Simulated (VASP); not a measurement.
# Li32S15 (a cell with a defect) in VASP: electric field gradients with r2SCANh

Aim: the electric field gradients of Li32S15 (a cell with a defect) with r2SCANh.

Everything below comes from runs of VASP 6.6.1. Logs are shortened: lines on timing, memory, paths and dates and some standing lists are left out, and cuts for length are marked.

**1. The cell of the first run**

The cell holds a defect, 47 atoms: a = 9.856 Å, b = 9.856 Å, c = 9.856 Å, α = 109.47°, β = 109.47°, γ = 109.47°.

**2. Electric field gradients, r2SCANh, collinear spin**

POSCAR reads:

```
Li32S15
1.0
   -5.6905424050      5.6905424050      5.6905424050
    5.6905424050     -5.6905424050      5.6905424050
    5.6905424050      5.6905424050     -5.6905424050
Li S
32 15
Direct
   -0.0013972759     -0.0028598408      0.2493857945
   -0.0014752555      0.2491848295     -0.0030258293
    0.0005506633      0.4982382827      0.7503289568
    0.0005575662      0.7501531519      0.4981006593
    0.2313778394     -0.0190681191     -0.0187748635
    0.2475471810      0.2491395997      0.7483874003
    0.2507646644      0.5013141226      0.5014739455
    0.2473270743      0.7482570403      0.2490997064
    0.4996964321     -0.0027445228      0.7483294674
    0.4994403570      0.2491524296      0.5173862779
    0.4994169892      0.5179336738      0.2491614591
    0.4996886384      0.7484431170     -0.0028494349
    0.7516268008      0.0003175564      0.5015898214
    0.7683863754      0.2493001533      0.2493033663
    0.7516687906      0.5014374147      0.0005879125
    0.7485022952      0.7503191480      0.7502335832
   -0.0010914925      0.0005247291      0.7485086007
    0.0004369899      0.2492305429      0.5016441116
    0.0005217998      0.5014807248      0.2492419021
   -0.0014849212      0.7483095941      0.0004524418
    0.2474966619     -0.0030005788      0.4979643364
    0.2309947473      0.2491712109      0.2492960671
    0.2474446785      0.4979697451     -0.0030684299
    0.2509010053      0.7484789407      0.7484623341
    0.4996707786     -0.0191576804      0.2493742297
    0.4995946546      0.2492445502     -0.0189052954
    0.4995573755      0.5014175408      0.7501446796
    0.4993704178      0.7499025015      0.5014563638
    0.7484123553     -0.0029215698     -0.0028793534
    0.7517466931      0.2494573207      0.7501368125
    0.7678655461      0.5175526738      0.5175164931
    0.7517258434      0.7502757897      0.2493695575
    0.0011472610     -0.0000425088      0.0000833291
   -0.0004196646      0.2492163425      0.7492663141
   -0.0020234485      0.4984644517      0.4984852119
   -0.0004182867      0.7492972137      0.2493283376
    0.2504294469      0.0000623456      0.7509875866
    0.2503310502      0.2492062540      0.4985052457
    0.2502663236      0.4983703075      0.2492064106
    0.2504047468      0.7508658157      0.0001700161
    0.4995882517      0.0000487454      0.4984936451
    0.4996273645      0.4984769846      0.0000720317
    0.4995474006      0.7492243701      0.7492724487
    0.7487475886      0.0000644569      0.2493147657
    0.7487905756      0.2493570141      0.0001218231
    0.7486706864      0.4983995562      0.7475261375
    0.7487599807      0.7475997003      0.4985009021
```

INCAR.step1 reads:

```
SYSTEM = Li32S15
PREC = Accurate ; ENCUT = 520
ISMEAR = 0 ; SIGMA = 0.01
LREAL = Auto ; LASPH = .True.
NELM = 150 ; ALGO = Normal
ISIF = 2 ; LWAVE = .True.
LCHARG = .False. ; ISPIN = 2
MAGMOM = 0 0 0 0 0.02 0 0 0 0 0.02 0.02 0 0 0.02 0 0 0 0 0 0 0 0.02 0 0 0.02 0.02 0 0 0 0 0.02 0 0 0 0 0 0 0 0 0 0 0 0 0 0 0 0 ; LORBIT = 11
NUPDOWN = 1.0 ; GGA = PE
EDIFF = 1E-5 ; NELECT = 185.0
NBANDS = 126 ; LUSENCCL = .False.
```

INCAR.step2 reads:

```
SYSTEM = Li32S15
PREC = Accurate ; ENCUT = 520
EDIFF = 1E-8 ; ISMEAR = 0
SIGMA = 0.01 ; LREAL = Auto
LASPH = .True. ; NELM = 150
ALGO = Normal ; ISIF = 2
LWAVE = .False. ; LCHARG = .False.
ISPIN = 2 ; MAGMOM = 0 0 0 0 0.02 0 0 0 0 0.02 0.02 0 0 0.02 0 0 0 0 0 0 0 0.02 0 0 0.02 0.02 0 0 0 0 0.02 0 0 0 0 0 0 0 0 0 0 0 0 0 0 0 0
LORBIT = 11 ; NUPDOWN = 1.0
METAGGA = R2SCAN ; LHFCALC = .True.
AEXX = 0.1 ; LMIXTAU = .True.
PRECFOCK = Fast ; LEFG = .True.
ISTART = 1 ; NELECT = 185.0
NBANDS = 126 ; LUSENCCL = .False.
```

KPOINTS reads:

```
Automatic mesh
0
Gamma
  1 1 1
  0 0 0
```

Potentials or basis: VASP PAW PBE potentials, release 64 (Li_sv, S).

Run with:

```bash
$ cat potpaw_PBE.64/Li_sv/POTCAR potpaw_PBE.64/S/POTCAR > POTCAR
$ cp INCAR.step1 INCAR
$ mpirun -np 1 vasp_std > vasp.out
$ cp INCAR.step2 INCAR
$ mpirun -np 1 vasp_std > vasp.out
```

OUTCAR:

```text
SYSTEM = Li32S15
   PREC = Accurate
   ENCUT = 520
   EDIFF = 1E-8
   ISMEAR = 0
   LREAL = Auto
   LASPH = .True.
   NELM = 150
   ISIF = 2
   ISPIN = 2
   LORBIT = 11
   NUPDOWN = 1.0
   METAGGA = R2SCAN
   LHFCALC = .True.
   AEXX = 0.1
   PRECFOCK = Fast
   ISTART = 1
   NELECT = 185.0

 ion  position               nearest neighbor table
   1  0.999  0.997  0.249-  36 2.45  44 2.47  38 2.47  33 2.47
   2  0.999  0.249  0.997-  34 2.45  45 2.47  39 2.47  33 2.48
   3  0.001  0.498  0.750-  34 2.45  40 2.47  46 2.47  35 2.47
   4  0.001  0.750  0.498-  36 2.45  37 2.47  35 2.47  47 2.47
   5  0.231  0.981  0.981-  40 2.40  33 2.40  37 2.40
   6  0.248  0.249  0.748-  34 2.45  38 2.47  37 2.47  42 2.47
   7  0.251  0.501  0.501-  43 2.45  35 2.47  38 2.47  39 2.48
   8  0.247  0.748  0.249-  36 2.45  40 2.47  39 2.47  41 2.48
   9  0.500  0.997  0.748-  43 2.45  41 2.47  45 2.47  37 2.47
  10  0.499  0.249  0.517-  38 2.40  41 2.40  46 2.40
  11  0.499  0.518  0.249-  39 2.40  42 2.40  47 2.40
  12  0.500  0.748  0.997-  43 2.45  42 2.47  44 2.47  40 2.48
  13  0.752  0.000  0.502-  34 2.45  47 2.47  41 2.47  44 2.48
  14  0.768  0.249  0.249-  35 2.40  45 2.40  44 2.40
  15  0.752  0.501  0.001-  36 2.45  42 2.47  45 2.47  46 2.47
  16  0.749  0.750  0.750-  43 2.45  33 2.47  47 2.47  46 2.47
  17  0.999  0.001  0.749-  34 2.45  37 2.47  33 2.47  47 2.47
[... 41 lines left out ...]
  46  0.749  0.498  0.748-  31 2.40  10 2.40  30 2.47  20 2.47  27 2.47   3 2.47  15 2.47  16 2.47

  47  0.749  0.748  0.499-  31 2.40  11 2.40  13 2.47  16 2.47  32 2.47  17 2.47   4 2.47  28 2.48

  LATTYP: Found a body centered cubic cell.
 ALAT       =    11.3810848100

  Lattice vectors:

 A1 = (  -5.6905424050,   5.6905424050,   5.6905424050)
 A2 = (   5.6905424050,  -5.6905424050,   5.6905424050)
 A3 = (   5.6905424050,   5.6905424050,  -5.6905424050)

Analysis of symmetry for initial positions (statically):
=====================================================================
 Subroutine PRICEL returns:
 Original cell was already a primitive cell.

 Routine SETGRP: Setting up the symmetry group for a
 body centered cubic supercell.

 Subroutine GETGRP returns: Found  1 space group operations
 (whereof  1 operations were pure point group operations)
 out of a pool of 48 trial point group operations.

The static configuration has the point symmetry C_1 .
[... 494 lines left out ...]
     5.690542405  5.690542405 -5.690542405     0.087865086  0.087865086  0.000000000

 POSITION                                       TOTAL-FORCE (eV/Angst)
 -----------------------------------------------------------------------------------
      1.41082      1.42746      9.93772        -0.002492     -0.019568     -0.031116
      1.40917      9.93747      1.42682        -0.004259     -0.029568     -0.024802
      7.10189      1.43767     -1.43140         0.004625      0.031699      0.020013
      7.10007     -1.43114      1.43749         0.000049      0.025836      0.024690
      9.84907      1.31833      1.31500         0.023539      0.014025      0.018880
      4.26779      4.24967     -1.43231        -0.014700     -0.033925     -0.010413
[... 39 lines left out ...]
      2.82965      5.67801      2.84268         0.001160      0.000602      0.001724
      2.83014      2.84334      5.67836        -0.000119     -0.001061      0.000783
 -----------------------------------------------------------------------------------
    total drift:                                0.008455      0.016926      0.009775

  FREE ENERGIE OF THE ION-ELECTRON SYSTEM (eV)
  ---------------------------------------------------
  free  energy   TOTEN  =      -274.6712387178 eV

  energy  without entropy=     -274.6712387178  energy(sigma->0) =     -274.67123872

 Electric field gradients (V/A^2)
---------------------------------------------------------------------
 ion       V_xx      V_yy      V_zz      V_xy      V_xz      V_yz
---------------------------------------------------------------------
   1      -0.031    -0.025     0.055     0.027    -0.021     0.022
   2      -0.030     0.053    -0.024    -0.021     0.028     0.023
   3      -0.027     0.054    -0.027     0.024    -0.019     0.023
   4      -0.027    -0.028     0.055    -0.020     0.024     0.027
   5       0.001    -0.001    -0.000     0.518     0.519     0.518
   6      -0.024     0.051    -0.027     0.023     0.025    -0.018
[... 39 lines left out ...]
  46       0.854     0.826    -1.680     5.950    -0.018     0.025
  47       0.796    -1.572     0.776     0.028     5.834     0.139
---------------------------------------------------------------------

 Electric field gradients after diagonalization (V/A^2)
 (convention: |V_zz| > |V_xx| > |V_yy|)
----------------------------------------------------------------------
 ion       V_xx      V_yy      V_zz     asymmetry (V_yy - V_xx)/ V_zz
----------------------------------------------------------------------
   1      -0.063    -0.001     0.063       0.975
   2       0.062     0.001    -0.063       0.959
   3      -0.056    -0.008     0.064       0.744
   4      -0.059    -0.008     0.067       0.769
   5      -0.519    -0.518     1.037       0.001
   6      -0.058    -0.001     0.059       0.974
[... 39 lines left out ...]
  46      -5.110    -1.680     6.790       0.505
  47      -5.049    -1.572     6.622       0.525
----------------------------------------------------------------------

           NMR quadrupolar parameters

 Cq : quadrupolar parameter    Cq=e*Q*V_zz/h
 eta: asymmetry parameters     (V_yy - V_xx)/ V_zz
 Q  : nuclear electric quadrupole moment in mb (millibarn)
----------------------------------------------------------------------
 ion       Cq(MHz)       eta       Q (mb)
----------------------------------------------------------------------
   1       0.000       0.975       1.000
   2      -0.000       0.959       1.000
   3       0.000       0.744       1.000
   4       0.000       0.769       1.000
   5       0.003       0.001       1.000
   6       0.000       0.974       1.000
[... 39 lines left out ...]
  46       0.016       0.505       1.000
  47       0.016       0.525       1.000
----------------------------------------------------------------------

 total charge

# of ion       s       p       d       tot
------------------------------------------
    1        2.016   0.021   0.000   2.037
    2        2.016   0.021   0.000   2.037
    3        2.016   0.021   0.000   2.037
    4        2.016   0.021   0.000   2.037
    5        2.018   0.023   0.000   2.041
    6        2.016   0.021   0.000   2.037
[... 39 lines left out ...]
   46        1.288   2.526   0.000   3.815
   47        1.288   2.527   0.000   3.815
--------------------------------------------------
tot         83.858  38.610   0.000 122.468

 magnetization (x)

# of ion       s       p       d       tot
------------------------------------------
    1        0.000   0.000   0.000   0.000
    2        0.000   0.000   0.000   0.000
    3        0.000   0.000   0.000   0.000
    4        0.000   0.000   0.000   0.000
    5        0.002   0.002   0.000   0.004
    6        0.000   0.000   0.000   0.000
[... 39 lines left out ...]
   46        0.001   0.002   0.000   0.003
   47        0.001   0.002   0.000   0.003
--------------------------------------------------
tot          0.027   0.043   0.000   0.070
```

Wall time 32 min (1 × NVIDIA H100 80GB with 1 thread of AMD EPYC 7R13 (Zen 3), shared host); peak memory 1.8 GiB.

What came out:

```
Free energy                                           : -274.6712 eV
Largest force                                         : 0.049 eV/Å
Net moment                                            : 1.00 μB per cell
Largest electric field gradient by atom               : Li -0.1, +0.1, +1.0 (each value once); S +6.7, -2.6, +6.6, +6.9, -2.5, +6.8 (each value once) V/Å²
Valence electrons inside the program's atomic spheres : Li 2.04; S 3.81, 3.82 (each value once)
```

Forces in eV/Å, atoms in the order of the input:
```
Li  -0.002 -0.020 -0.031
Li  -0.004 -0.030 -0.025
Li   0.005  0.032  0.020
Li   0.000  0.026  0.025
Li   0.024  0.014  0.019
Li  -0.015 -0.034 -0.010
Li   0.047  0.015 -0.001
Li  -0.013 -0.006 -0.032
Li  -0.038 -0.012 -0.001
Li   0.008  0.005  0.024
Li   0.001  0.033  0.001
Li  -0.036  0.004 -0.018
Li   0.004  0.038  0.013
Li   0.022 -0.009 -0.011
Li  -0.006  0.018  0.045
Li   0.028 -0.004  0.000
Li  -0.009 -0.040  0.019
Li  -0.026  0.027 -0.011
Li  -0.021 -0.015  0.028
Li  -0.003  0.014 -0.043
Li   0.002  0.023 -0.035
Li   0.002  0.002  0.015
Li   0.000 -0.033  0.020
Li  -0.041 -0.005 -0.006
Li   0.021 -0.018  0.008
Li   0.022 -0.001  0.002
Li   0.028 -0.020 -0.021
Li   0.019 -0.026 -0.021
Li  -0.032  0.011  0.011
Li  -0.014  0.027 -0.027
Li   0.014 -0.004 -0.008
Li  -0.014 -0.023  0.029
S    0.002  0.003  0.007
S    0.006  0.001  0.002
S    0.003  0.001 -0.001
S    0.002  0.000  0.001
S    0.004  0.005  0.000
S   -0.002  0.000  0.004
S   -0.001  0.003  0.002
S    0.002 -0.002  0.005
S   -0.001 -0.002  0.002
S    0.002  0.001 -0.002
S    0.005  0.002  0.004
S    0.004  0.000  0.000
S    0.000  0.000 -0.003
S    0.001  0.001  0.002
S    0.000 -0.001  0.001
```

Electric field gradients, principal values (V/Å²):
```csv
atom,least,middle,greatest (by size)
1 Li,-0.001,-0.063,0.063
2 Li,0.001,0.062,-0.063
3 Li,-0.008,-0.056,0.064
4 Li,-0.008,-0.059,0.067
5 Li,-0.518,-0.519,1.037
6 Li,-0.001,-0.058,0.059
7 Li,-0.009,-0.049,0.058
8 Li,-0.001,-0.061,0.062
9 Li,0.002,0.060,-0.061
10 Li,-0.501,-0.520,1.021
11 Li,-0.501,-0.525,1.026
12 Li,0.000,-0.062,0.062
13 Li,-0.007,-0.051,0.058
14 Li,-0.504,-0.524,1.027
15 Li,-0.010,-0.050,0.060
16 Li,-0.010,-0.056,0.067
17 Li,-0.010,-0.053,0.063
18 Li,0.004,0.062,-0.066
19 Li,0.003,0.062,-0.065
20 Li,-0.007,-0.056,0.063
21 Li,-0.002,-0.063,0.065
22 Li,-0.496,-0.525,1.021
23 Li,-0.002,-0.065,0.068
24 Li,-0.008,-0.057,0.065
25 Li,-0.499,-0.524,1.023
26 Li,-0.498,-0.521,1.020
27 Li,0.002,0.061,-0.063
28 Li,0.001,0.064,-0.065
29 Li,-0.003,-0.062,0.065
30 Li,0.001,0.061,-0.062
31 Li,-0.518,-0.520,1.038
32 Li,0.002,0.061,-0.063
33 S,-1.583,-5.084,6.666
34 S,1.231,1.336,-2.567
35 S,-1.575,-5.047,6.622
36 S,1.296,1.314,-2.610
37 S,-1.602,-5.259,6.861
38 S,-1.615,-5.112,6.726
39 S,-1.578,-5.030,6.608
40 S,-1.622,-5.084,6.706
41 S,-1.619,-5.126,6.745
42 S,-1.574,-5.126,6.700
43 S,1.234,1.307,-2.541
44 S,-1.550,-5.045,6.596
45 S,-1.585,-5.123,6.708
46 S,-1.680,-5.110,6.790
47 S,-1.572,-5.049,6.622
```

Caveat: the k points lie up to 0.78 Å⁻¹ apart; the cell carries a net charge on a neutralising background, which shifts energy and pressure; without QUAD_EFG the Cq values of the log hold for a quadrupole moment of 1 mb, not for the nuclei; the PAW data sets were made with another functional, which shifts forces and pressure a little; the total moment is fixed, so each spin has its own Fermi level and the state may be an excited one.
